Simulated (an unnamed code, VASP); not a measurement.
# Cross-check of Br (solid Br2 (Cmce)) between VASP and the unnamed code, part 2 of 2

Wanted: the spread between two codes on one cell, functional and k mesh. The cell is taken from a series of runs on this material, whose earlier steps may have relaxed, scaled, displaced or heated it; both programs get it as it stands.

VASP 6.6.1 and the unnamed code.

So far. Step 2 (unnamed code: single point, HSE06): The run ends at a pressure of -0.89 GPa, with forces up to 0.79 eV/Å.

### 3. VASP: single point, HSE06

Level of this step: HSE06; plane waves and PAW (Br) (VASP).

The same cell, functional, mesh and smearing now go to VASP, with its own data sets.

Lines of VASP's logs that name or quote its potential files are left out.

The run reads the wave functions of an earlier VASP run, which isn't shown here.

The input, INCAR:

```
SYSTEM = Br
PREC = Accurate
ENCUT = 400
EDIFF = 1E-06
NELM = 100
ISMEAR = -1
SIGMA = 0.01
LREAL = .FALSE.
ALGO = Normal
LHFCALC = .TRUE.
AEXX = 0.25
GGA = PE
HFSCREEN = 0.208
LASPH = .TRUE.
NBANDS = 20
PRECFOCK = Fast
LORBIT = 11
LWAVE = .FALSE.
LCHARG = .FALSE.
KPAR = 8
ISIF = 2
```

The input, POSCAR:

```
Br
1.0
    4.2884555100     -2.1344419762      0.0000000000
    4.2884555100      2.1344419762      0.0000000000
    0.0000000000      0.0000000000      8.7178333613
Br
4
Direct
    0.8585735934      0.1414264066      0.1183296887
    0.6414264066      0.3585735934      0.6183296887
    0.1414264066      0.8585735934      0.8816703113
    0.3585735934      0.6414264066      0.3816703113
```

The input, KPOINTS:

```
Automatic mesh
0
Gamma
5 5 3
0 0 0
```

The projector-augmented-wave data sets are Br (PBE family, release 64).

Started as:

```bash
> mpirun -np 8 vasp_std
```

Numbers of over 12 decimals in the logs are rounded to 6 here.

Output:

```text
[banner, memory and clock lines left out]
running    8 mpi-ranks, on    1 nodes
 distrk:  each k-point on    1 cores,    8 groups
 distr:  one band on    1 cores,    1 groups

 POSCAR found type information on POSCAR Br
 POSCAR found :  1 types and       4 ions
|                                                                             |
|           W    W    AA    RRRRR   N    N  II  N    N   GGGG   !!!           |
|           W    W   A  A   R    R  NN   N  II  NN   N  G    G  !!!           |
|           W    W  A    A  R    R  N N  N  II  N N  N  G       !!!           |
|           W WW W  AAAAAA  RRRRR   N  N N  II  N  N N  G  GGG   !            |
|           WW  WW  A    A  R   R   N   NN  II  N   NN  G    G                |
|           W    W  A    A  R    R  N    N  II  N    N   GGGG   !!!           |
|                                                                             |
|     For optimal performance we recommend to set                             |
|       NCORE = 2 up to number-of-cores-per-socket                            |
|     NCORE specifies how many cores store one orbital (NPAR=cpu/NCORE).      |
|     This setting can greatly improve the performance of VASP for DFT.       |
|     The default, NCORE=1 might be grossly inefficient on modern             |
|     multi-core architectures or massively parallel machines. Do your        |
|     Unfortunately you need to use the default for GW and RPA                |
|     calculations (for HF NCORE is supported but not extensively tested      |
|     yet).                                                                   |
|                                                                             |

 LDA part: xc-table for (Slater+PW92), standard interpolation
 found WAVECAR, reading the header
 POSCAR, INCAR and KPOINTS ok, starting setup
 FFT: planning ... GRIDC
 FFT: planning ... GRID_SOFT
 FFT: planning ... GRID
 reading WAVECAR
 the WAVECAR file was read successfully
 initial charge from wavefunction
 entering main loop
       N       E                     dE             d eps       ncg     rms          rms(c)
DAV:   1    -0.899885583516E+01   -0.89989E+01   -0.87775E-01   720   0.393E+00    0.121E+00
DAV:   2    -0.901421376098E+01   -0.15358E-01   -0.42792E-02   768   0.935E-01    0.971E-01
DAV:   3    -0.901198676721E+01    0.22270E-02   -0.17845E-03   820   0.244E-01    0.553E-01
DAV:   4    -0.901106023039E+01    0.92654E-03   -0.69004E-04   808   0.158E-01    0.308E-01
DAV:   5    -0.901080469826E+01    0.25553E-03   -0.26226E-04   824   0.932E-02    0.170E-01
DAV:   6    -0.901073940120E+01    0.65297E-04   -0.76799E-05   872   0.491E-02    0.952E-02
DAV:   7    -0.901072317742E+01    0.16224E-04   -0.20728E-05   852   0.259E-02    0.534E-02
DAV:   8    -0.901071947682E+01    0.37006E-05   -0.56074E-06   780   0.140E-02    0.301E-02
DAV:   9    -0.901071886767E+01    0.60915E-06   -0.14805E-06   472   0.780E-03
   1 F= -.90107189E+01 E0= -.90107189E+01  d E =-.173499E-11
```

OUTCAR, selected parts (step 3):

```text
ion  position               nearest neighbor table
   1  0.859  0.141  0.118-   3 2.39
   2  0.641  0.359  0.618-   4 2.39
   3  0.141  0.859  0.882-   1 2.39
   4  0.359  0.641  0.382-   2 2.39

  LATTYP: Found a base centered orthorhombic cell.
 ALAT       =     4.2688839524
 B/A-ratio  =     2.0091694025
 C/A-ratio  =     2.0421809209

 Subroutine GETGRP returns: Found  8 space group operations
 (whereof  4 operations were pure point group operations)

The static configuration has the point symmetry C_2h.
 The point group associated with its full space group is D_2h.

 Found     18 irreducible k-points:

   k-points           NKPTS =     18   k-points in BZ     NKDIM =     75   number of bands    NBANDS=     20

   dimension x,y,z NGX =    32 NGY =   32 NGZ =   60
   dimension x,y,z NGXF=    64 NGYF=   64 NGZF=  120

   ENCUT  =  400.0 eV  29.40 Ry    5.42 a.u.   7.81  7.81 14.22*2*pi/ulx,y,z

   NELECT =      28.0000    total number of electrons

 k-points in reciprocal lattice and weights: Automatic mesh
   0.00000000  0.00000000  0.00000000       0.013
   0.20000000  0.00000000  0.00000000       0.053
   0.40000000 -0.00000000  0.00000000       0.053
   0.20000000  0.20000000  0.00000000       0.027
   0.40000000  0.20000000  0.00000000       0.053
  -0.40000000  0.20000000  0.00000000       0.053
  -0.20000000  0.20000000  0.00000000       0.027
   0.40000000  0.40000000  0.00000000       0.027
  -0.40000000  0.40000000  0.00000000       0.027
[...]
0.40000000  0.40000000  0.33333333       0.053
  -0.40000000  0.40000000  0.33333333       0.053

  exchange ACFDT corr.  =         0.00000000  see jH, gK, PRB 81, 115126

 average (electrostatic) potential at core
       1 -63.1328       2 -63.1328       3 -63.1328       4 -63.1328

 E-fermi :  -1.9453

 k-point     1 :       0.0000    0.0000    0.0000
  band No.  band energies     occupation
    ...
     10      -4.0437      2.00000
     11      -3.4088      2.00000
     12      -2.9849      2.00000
     13      -2.5011      2.00000
     14      -2.1745      2.00000
     15       0.3763      0.00000
     16       1.3664      0.00000
     17       4.3463      0.00000
     18       5.5804      0.00000
     19       6.2850      0.00000
    ...

 k-point     2 :       0.2000    0.0000    0.0000
  band No.  band energies     occupation
    ...
     10      -4.1966      2.00000
     11      -2.9893      2.00000
     12      -2.9819      2.00000
     13      -2.3795      2.00000
     14      -2.3490      2.00000
     15       0.5131      0.00000
     16       1.2631      0.00000
     17       5.0196      0.00000
     18       6.2284      0.00000
     19       6.9852      0.00000
    ...

 k-point     3 :       0.4000   -0.0000    0.0000
  band No.  band energies     occupation
    ...
     10      -4.3680      2.00000
     11      -3.1521      2.00000
     12      -3.0504      2.00000
     13      -2.8756      2.00000
     14      -2.6824      2.00000
     15       1.2000      0.00000
     16       1.4078      0.00000
     17       5.9287      0.00000
     18       6.1629      0.00000
     19       7.1363      0.00000
    ...

  Total       -0.0666879     -0.5863766     -2.2627380      0.0000000     -0.0000000      0.0000000
  in kB       -0.6694741     -5.8865844    -22.7154337      0.0000000     -0.0000000      0.0000000
  external PRESSURE =      -9.7571641 kB  Pullay stress =       0.0000000 kB

  energy-cutoff  :      400.00
  volume of cell :      159.60
      direct lattice vectors                 reciprocal lattice vectors
     4.288455510 -2.134441976  0.000000000     0.116592092 -0.234253264  0.000000000
     4.288455510  2.134441976  0.000000000     0.116592092  0.234253264  0.000000000
     0.000000000  0.000000000  8.717833361     0.000000000  0.000000000  0.114707400

 POSITION                                       TOTAL-FORCE (eV/Angst)
 -----------------------------------------------------------------------------------
      4.28846     -1.53071      1.03158         0.000000     -0.382875     -0.708202
      4.28846     -0.60373      5.39050         0.000000      0.382875     -0.708202
      4.28846      1.53071      7.68625         0.000000      0.382875      0.708202
      4.28846      0.60373      3.32734         0.000000     -0.382875      0.708202
 -----------------------------------------------------------------------------------
    total drift:                               -0.000000     -0.000000     -0.000000

  FREE ENERGIE OF THE ION-ELECTRON SYSTEM (eV)
  ---------------------------------------------------
  free  energy   TOTEN  =        -9.0107188677 eV

  energy  without entropy=       -9.0107188677  energy(sigma->0) =       -9.01071887

 total charge
# of ion       s       p       d       tot
------------------------------------------
    1        1.635   3.093   0.032   4.760
    2        1.635   3.093   0.032   4.760
    3        1.635   3.093   0.032   4.760
    4        1.635   3.093   0.032   4.760
--------------------------------------------------
tot          6.539  12.373   0.127  19.040

[... 3 further parts left out ...]
```

The run ends at a pressure of -0.98 GPa, with forces up to 0.81 eV/Å.

### 4. Comparison

Known differences besides the potentials themselves: exact exchange at q = 0 is treated differently, which shows on coarse meshes; VASP keeps PBE cores, the unnamed code makes them for the functional; the cutoff is 420 eV in the unnamed code and 400 eV in VASP; VASP takes a coarser grid for exact exchange (PRECFOCK = Fast). Total energies have different zeros and are not compared.

The two programs side by side:

```csv
quantity,unnamed code,VASP,difference
pressure (GPa),-0.89,-0.98,+0.08
gap on the k mesh (eV),2.552,2.551,+0.001
```

Forces (eV/Å; atoms numbered as in POSCAR):

```csv
atom,"unnamed code x, y, z","VASP x, y, z"
Br1,"0.000, -0.373, -0.695","0.000, -0.383, -0.708"
Br2,"0.000, 0.373, -0.695","0.000, 0.383, -0.708"
Br3,"0.000, 0.373, 0.695","0.000, 0.383, 0.708"
Br4,"0.000, -0.373, 0.695","0.000, -0.383, 0.708"
```

The forces differ by 9.6 meV/Å r.m.s., which is 2.1 % of the r.m.s. force of 0.465 eV/Å (both taken over all components). A gap on the mesh is an upper bound, since the band edges may lie between its points.

### 5. What came out

```
r.m.s. force difference (single point, HSE06) : 2.1 % of the r.m.s. force
```

**Reading.** The r.m.s. force difference is 2.1 % of the r.m.s. force (single point, HSE06), within the 3 % picked in this series as the mark of a large difference. How closely two codes agree says nothing of how well the functional describes the real material.

[Lines on the potential files, build, host, timing and source positions are cut from VASP's logs without a mark.]

[Logs are printed without paths, hosts, clocks, repeated set-up lines and the standing remarks that a program may print on its own settings, such as how far it seeks lower states.]

[Hosts, paths, dates, database ids (printed as entryN), source tags and the programs' standing remarks are cut or masked in the printed files.]

[VASP runs that did not converge can be left out without a line of their own.]
